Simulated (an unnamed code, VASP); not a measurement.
# Cs4Bi8Br27 (V_Br hop (4.0 A)) in two plane-wave programs, part 3 of 3

Aim: how closely do two programs agree when they are given the same cell, functional and k mesh? The unnamed-code run is a path of several images between two structures; VASP solves one of them, and the two are compared there.

VASP 6.6.1 and the unnamed code.

So far. Step 6 (VASP: single point, PBEsol, pair 2): The run ends at a pressure of -0.62 GPa, with forces up to 0.060 eV/Å.

## 9. VASP: single point, PBEsol, pair 3

Level of this step: PBEsol; plane waves and PAW (Cs_sv, Bi_d, Br) (VASP).

The same cell, functional and mesh now go to VASP, with its own data sets.

Input file INCAR:

```
SYSTEM = Cs4Bi8Br27
PREC = Accurate
ENCUT = 400
EDIFF = 1E-06
NELM = 120
ISMEAR = 0
SIGMA = 0.01
LREAL = Auto
ALGO = Normal
GGA = PS
NELECT = 344
NBANDS = 200
LORBIT = 11
LWAVE = .FALSE.
LCHARG = .FALSE.
ISIF = 2
ISYM = 0
LASPH = .TRUE.
GGA_COMPAT = .FALSE.
EFERMI = MIDGAP
```

Input file POSCAR:

```
Cs4Bi8Br27
1.0
    3.4140411659     11.6715359710     10.2267140950
    8.7304361714      2.2980737186     10.2463036999
    9.8118403308      9.3321734685     -0.0117314102
Cs Bi Br
4 8 27
Direct
    0.3699428887      0.9250196905      0.4758022172
    0.9228342935      0.3936042872      0.9396603813
    0.1076513392      0.6037808655      0.0181209215
    0.5641696123      0.0892662636      0.5842923559
    0.2078327657      0.4327077668      0.4173809097
    0.6946873057      0.9092164466      0.9813229184
    0.2994927720      0.0588605317      0.0829257515
    0.8124569114      0.6077269512      0.5185613636
    0.1648079658      0.7552594267      0.5541878403
    0.6687576926      0.2896101809      0.0072957270
    0.3471234475      0.7329124398      0.9432538314
    0.8295901469      0.1963060671      0.4871392458
    0.2145557745      0.2098544520      0.6261831265
    0.7293070691      0.7084282539      0.2087491156
    0.2724563873      0.2905620898      0.8797741920
    0.7973869618      0.8428275965      0.3338048157
    0.3011126247      0.4755323437      0.4976840394
    0.8144417057      0.9927568087      0.9735601289
    0.2075936951      0.0096893613      0.0063510235
    0.4753550527      0.2188976163      0.2759833551
    0.9630896606      0.6927777861      0.8154347951
    0.0118445506      0.2737256876      0.2325686615
    0.5292421641      0.8077967609      0.6699313465
    0.0909777150      0.3896673175      0.3576515286
    0.5866752877      0.8400178935      0.9346603192
    0.4069733858      0.1237227981      0.1325351893
    0.9016253138      0.6378559857      0.6064447537
    0.1518151774      0.6942800622      0.1863189682
    0.6399784701      0.1506117756      0.7425223423
    0.3594032781      0.7937046348      0.3086846767
    0.8509613346      0.3434401341      0.7566175716
    0.3343317885      0.6020210318      0.6616373789
    0.8391365125      0.1338502835      0.1152338407
    0.1678275316      0.9017434990      0.8397910646
    0.6578554264      0.3517960642      0.3821088891
    0.0315847391      0.0220765035      0.6034787253
    0.5382589482      0.5441163193      0.0753045272
    0.4709019152      0.4767727264      0.8807469679
    0.9629073789      0.9453997107      0.4251848377
```

Input file KPOINTS:

```
Points of the shifted mesh
1
Reciprocal
 0.2500000000  0.2500000000  0.2500000000 1
```

Potentials, in the order of the species: Cs_sv, Bi_d and Br (PBE family, release 64).

On the command line:

```
mpirun -np 4 vasp_std
```

The log of the run:

```text
[... set-up lines as in an earlier step ...]
 entering main loop
       N       E                     dE             d eps       ncg     rms          rms(c)
DAV:   1     0.311590832634E+04    0.31159E+04   -0.13102E+05   440   0.128E+03
DAV:   2     0.287142558793E+03   -0.28288E+04   -0.27653E+04   488   0.322E+02
DAV:   3    -0.114011517800E+03   -0.40115E+03   -0.39739E+03   464   0.153E+02
DAV:   4    -0.132722785052E+03   -0.18711E+02   -0.18554E+02   456   0.384E+01
DAV:   5    -0.133563364340E+03   -0.84058E+00   -0.83915E+00   504   0.737E+00BRMIX: very serious problems
 the old and the new charge density differ
 old charge density:   345.00000 new  344.00000
    0.160E+01
DAV:   6    -0.127090203470E+03    0.64732E+01   -0.80658E+00   528   0.892E+00    0.112E+01
DAV:   7    -0.126612415732E+03    0.47779E+00   -0.51830E+00   504   0.462E+00    0.386E+00
DAV:   8    -0.126571241130E+03    0.41175E-01   -0.10260E+00   472   0.287E+00    0.135E+00
DAV:   9    -0.126549174297E+03    0.22067E-01   -0.12838E-01   472   0.102E+00    0.524E-01
[...]
DAV:  16    -0.126554498212E+03   -0.11182E-04   -0.16339E-05   392   0.868E-03    0.694E-03
DAV:  17    -0.126554499828E+03   -0.16163E-05   -0.30666E-06   360   0.390E-03    0.783E-03
DAV:  18    -0.126554500253E+03   -0.42468E-06   -0.69624E-07   248   0.233E-03
   1 F= -.12655450E+03 E0= -.12655450E+03  d E =0.000000E+00
```

From OUTCAR (step 9):

```text
  Total       -5.0237363     -4.7962703     -5.1659714     -1.5163460      0.6447088      0.6411248
  in kB       -5.5484278     -5.2972047     -5.7055183     -1.6747169      0.7120438      0.7080854
  external PRESSURE =      -5.5170503 kB  Pullay stress =       0.0000000 kB

 POSITION                                       TOTAL-FORCE (eV/Angst)
 -----------------------------------------------------------------------------------
     14.00732     10.88383     13.25575        -0.006358     -0.002368      0.008431
     15.80673     20.44450     13.45953         0.042175      0.031642     -0.019117
      5.81660      2.81310      7.28723        -0.001867     -0.002906     -0.018212
      8.43842     12.24258      6.67740        -0.004631     -0.002053      0.017357
      8.58255      7.31519      6.55420         0.000135      0.003331      0.013635
     19.93813     19.35539     16.40896        -0.001652     -0.002196     -0.001701
      2.35001      4.40468      3.66496         0.009638      0.012469     -0.007808
     13.16752     15.71853     14.52964         0.030066      0.100229     -0.060416
     12.59401      8.83098      9.41756         0.000699     -0.019815     -0.000137
      4.88317      8.53906      9.80654         0.011801      0.002914     -0.018516
     16.83879     14.53836     11.04851         0.011632      0.008000     -0.006623
      9.32582     14.67978     10.48968         0.021177      0.004427      0.003677
      8.70863      8.83011      4.33709         0.004094      0.013410     -0.005296
     10.72299     12.08824     14.71474        -0.096237     -0.127495      0.010144
[...]
-----------------------------------------------------------------------------------
    total drift:                                0.013458     -0.009849      0.017499

  FREE ENERGIE OF THE ION-ELECTRON SYSTEM (eV)
  ---------------------------------------------------
  free  energy   TOTEN  =      -126.5545002525 eV

  energy  without entropy=     -126.5545002525  energy(sigma->0) =     -126.55450025

[... 2 parts as in an earlier step ...]

[... 1 further part left out ...]
[key lines of the parts left out:]
E-fermi :   1.4458
```

The run ends at a pressure of -0.55 GPa, with forces up to 0.16 eV/Å.

## 10. Comparison

Forces on 8 of the 39 atoms, those with the largest forces and the largest differences (eV/Å; atoms numbered as in POSCAR):

| atom | unnamed code x, y, z | VASP x, y, z |
| --- | --- | --- |
| Cs2 | 0.038, 0.031, -0.020 | 0.042, 0.032, -0.019 |
| Bi8 | 0.037, 0.100, -0.045 | 0.030, 0.100, -0.060 |
| Br14 | -0.097, -0.130, 0.020 | -0.096, -0.127, 0.010 |
| Br16 | -0.027, -0.003, -0.050 | -0.026, -0.009, -0.035 |
| Br27 | 0.037, 0.031, 0.021 | 0.044, 0.035, 0.026 |
| Br29 | -0.012, -0.058, 0.033 | -0.007, -0.058, 0.031 |
| Br35 | -0.012, -0.018, 0.023 | -0.016, -0.032, 0.025 |
| Br39 | -0.014, -0.013, 0.000 | -0.028, -0.010, -0.007 |

The forces differ by 5.9 meV/Å r.m.s., which is 24.2 % of the r.m.s. force of 0.024 eV/Å (both taken over all components). The cell carries a charge of +1 e against a uniform background, so its pressure also hangs on how the neutralising background is counted, and in a defect's cell a gap may be the spacing between its levels.

## 11. Results

```yaml
r_m_s_force_difference_single_point_pbesol_pair_1: 6 meV/Å
r_m_s_force_difference_single_point_pbesol_pair_2: 6.1 meV/Å
r_m_s_force_difference_single_point_pbesol_pair_3: 5.9 meV/Å
```

**Reading.** The r.m.s. force difference is 6.1 meV/Å (single point, PBEsol, pair 2), within the 12 meV/Å picked in this series as the mark of a large difference. 6 further pairs of this series are not shown here. Such differences can come from data sets, numerical settings and the points named under the comparisons, not from the functional's error against experiment.

[Lines on the potential files, build, host, timing and source positions are cut from VASP's logs without a mark.]

[Logs are printed without paths, hosts, clocks, repeated set-up lines and the standing remarks that a program may print on its own settings, such as how far it seeks lower states.]

[Hosts, paths, dates, database ids (printed as entryN), source tags and the programs' standing remarks are cut or masked in the printed files.]

[VASP runs that did not converge can be left out without a line of their own.]
